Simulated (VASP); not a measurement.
# MgCd3 (P-6m2) in VASP: settings compared, part 2 of 2

VASP 6.6.1.

## 4. Single point, r2SCAN

This run uses another cell than the first one, of 21.37 Å³/atom.

The input, POSCAR:

```
MgCd3
1.0
    3.1652753540      0.0000000029      0.0000000000
   -1.5826376795      2.7412088650      0.0000000000
    0.0000000000      0.0000000000      9.8514346683
Mg Cd
1 3
Direct
    0.0000000000      0.0000000000      0.5000000000
    0.0000000000      0.0000000000      0.0000000000
    0.6666666667      0.3333333333      0.7484897861
    0.6666666667      0.3333333333      0.2515102139
```

The input, INCAR.step1:

```
SYSTEM = MgCd3
PREC     = Accurate       ! precision mode
ENCUT    = 520            ! plane-wave cutoff, eV
ISMEAR   = 1              ! smearing method
SIGMA    = 0.1            ! smearing width, eV
LREAL    = .False.        ! projectors in reciprocal space
LASPH    = .True.         ! aspherical terms in the spheres
NELM     = 100            ! most SCF steps
NBANDS   = 27             ! bands
GGA      = PE             ! functional
ALGO     = Normal         ! electronic algorithm
EDIFF    = 1E-4           ! SCF threshold, eV
LWAVE    = .True.         ! write WAVECAR
LCHARG   = .False.        ! write CHGCAR
```

The input, INCAR.step2:

```
SYSTEM = MgCd3
PREC     = Accurate       ! precision mode
ENCUT    = 520            ! plane-wave cutoff, eV
EDIFF    = 1E-6           ! SCF threshold, eV
ISMEAR   = 1              ! smearing method
SIGMA    = 0.1            ! smearing width, eV
LREAL    = .False.        ! projectors in reciprocal space
LASPH    = .True.         ! aspherical terms in the spheres
NELM     = 100            ! most SCF steps
ALGO     = Normal         ! electronic algorithm
ISIF     = 2              ! what is computed and relaxed
LWAVE    = .False.        ! write WAVECAR
LCHARG   = .False.        ! write CHGCAR
METAGGA  = R2SCAN         ! meta-GGA
LMIXTAU  = .True.       
NBANDS   = 27             ! bands
ISTART   = 1
```

The input, KPOINTS:

```
regular mesh
0
Gamma
  9 9 3
  0 0 0
```

Run with:

```bash
> cat potpaw_PBE.64/Mg/POTCAR potpaw_PBE.64/Cd/POTCAR > POTCAR
> cp INCAR.step1 INCAR
> mpirun -np 1 vasp_std > vasp.out
> cp INCAR.step2 INCAR
> mpirun -np 1 vasp_std > vasp.out
```

Run time: 88 s. Hardware: 1 thread of Intel Xeon 6975P-C (Granite Rapids), shared host; peak memory 0.23 GiB.

The run converged. Its results:

```yaml
Free_energy: -64.5090 eV
Pressure: 0.1 GPa
Largest_force: 0.028 eV/Å
Band_gap_on_the_k_mesh: zero (bands 19 and 20 overlap by 2.36 eV)
```

Forces on the atoms (eV/Å):
```
Mg   0.000  0.000  0.000
Cd   0.000  0.000  0.000
Cd   0.000  0.000 -0.028
Cd   0.000  0.000  0.028
```

Levels at points of the mesh, in eV from the Fermi level:
| k point | band 16 | band 17 | band 18 | band 19 | band 20 | band 21 | band 22 | band 23 |
| --- | --- | --- | --- | --- | --- | --- | --- | --- |
| (0.00, 0.00, 0.00) | -9.02 | -7.45 | -6.90 | -2.30 | -0.76 | 6.64 | 7.66 | 11.76 |

Caveat: the PAW data sets were made with another functional, which shifts forces and pressure a little.

## 5. Relaxation of cell and atoms, LDA

This run uses another cell than the first one, of 21.35 Å³/atom.

The input, INCAR:

```
  PREC = Accurate
  ENCUT = 600
  EDIFF = 1E-7
  ISMEAR = 1
  SIGMA = 0.1
  LREAL = F
  LASPH = T
  NELM = 100
  ALGO = Normal
  ISIF = 3
  LWAVE = F
  LCHARG = F
  GGA = CA
  IBRION = 2
  NSW = 80
  EDIFFG = -0.01
```

The input, KPOINTS:

```
regular mesh
0
Gamma
  9 9 3
```

The input, POSCAR:

```
MgCd3
1.0
    3.1345799500      0.0000000000      0.0000000000
   -1.5672899800      2.7146258700      0.0000000000
    0.0000000000      0.0000000000     10.0384094600
Mg Cd
1 3
Direct
    0.0000000000      0.0000000000      0.5000000000
    0.0000000000      0.0000000000      0.0000000000
    0.6666666667      0.3333333333      0.7477864600
    0.6666666667      0.3333333333      0.2522135400
```

Potentials or basis: VASP PAW LDA potentials, release 64 (Mg, Cd).

Run with:

```bash
> cat potpaw_LDA.64/Mg/POTCAR potpaw_LDA.64/Cd/POTCAR > POTCAR
> mpirun -np 1 vasp_std > vasp.out
```

Wall time 3.3 min (1 thread of Intel Xeon 6975P-C (Granite Rapids), shared host); peak memory 0.24 GiB.

Results (log left out):

```yaml
Free_energy: -6.5893 eV
Relaxed_volume: 19.83 Å³/atom
Relaxed_cell: a = 3.080 Å, b = 3.080 Å, c = 9.653 Å, α = 90.00°, β = 90.00°, γ = 120.00°
Space_group_after_relaxing_to_0.1_Å: P-6m2 (No. 187)
Energy_gained_by_relaxing: 20.5 meV/atom
Ionic_steps: 12
Pressure_after_relaxing: 0.0 GPa
Band_gap_on_the_k_mesh: zero (bands 19 and 20 overlap by 2.41 eV)
```

Forces in eV/Å, atoms in the order of the input:
```
Mg   0.000  0.000  0.000
Cd   0.000  0.000  0.000
Cd   0.000  0.000  0.002
Cd   0.000  0.000 -0.002
```

Step by step:
```
step  energy change (eV)  largest force (eV/Å)  pressure (GPa)  volume (Å³)
   1              0.0000                0.0317           -3.94        85.42
   2             -0.0805                0.0243            0.32        79.09
   3             -0.0808                0.0205            0.03        79.42
   4             -0.0813                0.0148            0.01        79.44
   5             -0.0815                0.0119           -0.01        79.45
   6             -0.0816                0.0057           -0.06        79.46
   7             -0.0816                0.0106           -0.16        79.49
   8             -0.0817                0.0005           -0.11        79.47
   9             -0.0818                0.0052           -0.13        79.48
  10             -0.0818                0.0027           -0.12        79.48
  11             -0.0818                0.0018            0.08        79.22
  12             -0.0818                0.0022            0.00        79.33
```

Final structure:
```cif
data_structure
_symmetry_space_group_name_H-M 'P 1'
_symmetry_Int_Tables_number 1
_cell_length_a 3.0804
_cell_length_b 3.0804
_cell_length_c 9.6534
_cell_angle_alpha 90.000
_cell_angle_beta 90.000
_cell_angle_gamma 120.000
_cell_volume 79.33
loop_
_atom_site_label
_atom_site_type_symbol
_atom_site_fract_x
_atom_site_fract_y
_atom_site_fract_z
_atom_site_occupancy
Mg1 Mg 0.00000 0.00000 0.50000 1
Cd1 Cd 0.00000 0.00000 0.00000 1
Cd2 Cd 0.66667 0.33333 0.74756 1
Cd3 Cd 0.66667 0.33333 0.25244 1
```

Levels at points of the mesh, in eV from the Fermi level:
| k point | band 17 | band 18 | band 19 | band 20 | band 21 | band 22 |
| --- | --- | --- | --- | --- | --- | --- |
| (0.00, 0.00, 0.00) | -7.51 | -6.88 | -2.36 | -0.78 | 6.46 | 7.58 |

## 6. Summary

```tsv
task	level	potentials or basis	cell	cutoff (eV)	gap on the mesh (eV)	pressure (GPa)	largest force (eV/Å)
single point	LDA	VASP PAW LDA potentials, release 64 (Mg, Cd)	a = 3.071, b = 3.071, c = 9.720 Å, angles 90.0, 90.0, 120.0°, 4 atoms, atomic positions A	520	none	0.2	0.06
single point	BLYP+D3(BJ)	VASP PAW PBE potentials, release 64 (Mg, Cd)	a = 3.119, b = 3.119, c = 9.860 Å, angles 90.0, 90.0, 120.0°, 4 atoms, atomic positions B	520	none	0.3	0.01
single point	r2SCAN	VASP PAW PBE potentials, release 64 (Mg, Cd)	a = 3.165, b = 3.165, c = 9.851 Å, angles 90.0, 90.0, 120.0°, 4 atoms, atomic positions C	520	none	0.1	0.03
relaxation of cell and atoms	LDA	VASP PAW LDA potentials, release 64 (Mg, Cd)	relaxed from a = 3.135, b = 3.135, c = 10.038 Å, angles 90.0, 90.0, 120.0°, 4 atoms, atomic positions D	600	none	0.0	-
```

Alike in all rows: no spin polarisation; k mesh 9 × 9 × 3; smearing methfessel-paxton 0.1 eV.

Caveats: the PAW data sets were made with another functional, which shifts forces and pressure a little (at least some runs).

Total energies depend on the potentials used, so only differences within one code and one set of settings carry meaning.
